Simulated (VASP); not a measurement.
## Sc: pressure against volume scale, fitted and tested on a withheld row

System: Sc, 2 Sc in the cell, space group P6_3/mmc. From the study “Sc with AM05: from relaxation to properties”.

Method: AM05; plane waves and PAW (Sc_sv); AM05; plane waves and PAW (Sc_sv) (VASP 6.6.1). Settings shared by all rows: PAW datasets (Sc_sv), PAW release PBE 64, 8×8×5 k-mesh, ENCUT 400 eV, ISMEAR 1, SIGMA 0.2 eV. The k-sampling is coarse for a metal, so the Fermi level, pressures and the shape of the cell carry errors. All values are for a static lattice at zero temperature.

Results; the value marked ? is withheld:

```csv
volume scale,pressure (GPa)
0.94,3.847
0.96,2.450
0.98,?
1,-0.006
1.02,-1.089
1.04,-2.081
1.06,-2.993
```

Choose a law, fit it, and give the withheld pressure (volume scale = 0.98).

**Law.** The bulk modulus is B = −dP/d ln V, and it changes with volume, so the pressure is fitted as a parabola in u = ln(V/1). In symbols, P = c0 + c1 u + c2 u², with pressure in GPa.

**Fit.** Least squares on 6 rows gives c0 = -0.0063681, c1 = -56.5552 and c2 = 91.6415.

```csv
volume scale,u,computed,fit,computed − fit
0.94,-0.061875,3.847,3.8439,0.0031
0.96,-0.040822,2.450,2.4550,-0.0050
1,0,-0.006,-0.0064,0.0004
1.02,0.019803,-1.089,-1.0904,0.0014
1.04,0.039221,-2.081,-2.0835,0.0025
1.06,0.058269,-2.993,-2.9906,-0.0024
```

At V = 1, where u = 0, the slope gives B = −dP/d ln V = 56.6 GPa. The fit crosses zero pressure at u = -1.1e-4, V = 0.9999.

Shape and fractional positions are held, so this modulus can lie above that of a cell free to relax.

**Prediction.** At volume scale = 0.98, u = -0.020203, so the law predicts 1.1736 GPa. The computed value is 1.170 GPa, 0.0036 below the prediction (0.3 % of it). The row lies between fitted rows, so this is an interpolation. The miss is 1.3 times the rms residual of the fit, 0.0029.

Measured cost of this study's runs, whether or not they are used above (VASP, SCF, AM05, Sc, 2 atoms, k-mesh 8×8×5, cutoff 400 eV): 4 runs, 5 to 5.2 s each, on 2 MPI ranks of Intel Xeon 6975P-C (Granite Rapids), shared host.

[Lines on the potential files, build, host, timing and source positions are cut from VASP's logs without a mark.]

[Logs are printed without paths, hosts, clocks, repeated set-up lines and the standing remarks that a program may print on its own settings, such as how far it seeks lower states.]

[Hosts, paths, dates, database ids (printed as entryN), source tags and the programs' standing remarks are cut or masked in the printed files.]

[A measured line is paired with the nearest computed mode of its activity, which favours agreement.]

[In band tables of VASP the shares of atoms and orbitals are scaled to a sum of 1 inside the atoms' spheres.]
